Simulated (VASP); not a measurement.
Input of a VASP 6.6.1 run:

File INCAR:

```
SYSTEM = SrMg2
PREC = Accurate ; ENCUT = 520
EDIFF = 1E-6 ; ISMEAR = 0
SIGMA = 0.011 ; LREAL = .FALSE.
LASPH = .TRUE. ; NELM = 100
ALGO = Normal ; ISIF = 2
LWAVE = .FALSE. ; LCHARG = .FALSE.
GGA = PE ; NBANDS = 23
```

The input KPOINTS:

```
regular mesh
0
G
  8 8 2
  0 0 0
```

File POSCAR:

```
SrMg2
1.0
    3.7163379493      0.0000000000      0.0000000000
   -1.8581689747      3.2184430732      0.0000000000
    0.0000000000      0.0000000000     16.8646130000
Sr Mg
2 4
Direct
    0.6666666667      0.3333333333      0.7500000000
    0.3333333333      0.6666666667      0.2500000000
    0.3333333333      0.6666666667      0.5736380000
    0.3333333333      0.6666666667      0.9263620000
    0.6666666667      0.3333333333      0.0736380000
    0.6666666667      0.3333333333      0.4263620000
```

Potentials or basis: VASP PAW PBE potentials, release 64 (Sr_sv, Mg).

Run with:

```bash
$ cat potpaw_PBE.64/Sr_sv/POTCAR potpaw_PBE.64/Mg/POTCAR > POTCAR
$ mpirun -np 1 vasp_std > vasp.out
```

Task: Estimate the band gap on the k mesh.

Result: None (metal or under the smearing width).

Task: Predict the largest force.

Result: 0.055 eV/Å.

Stress tensor (GPa, compression positive):
```
-0.23  0.00  0.00
 0.00 -0.23  0.00
 0.00  0.00 -0.41
```

Cost: the PBE single point behind this (6 atoms in its input) took 57 s of wall time on one MPI rank of Intel Xeon 6975P-C (Granite Rapids). The host was shared with other jobs, which can slow a run.
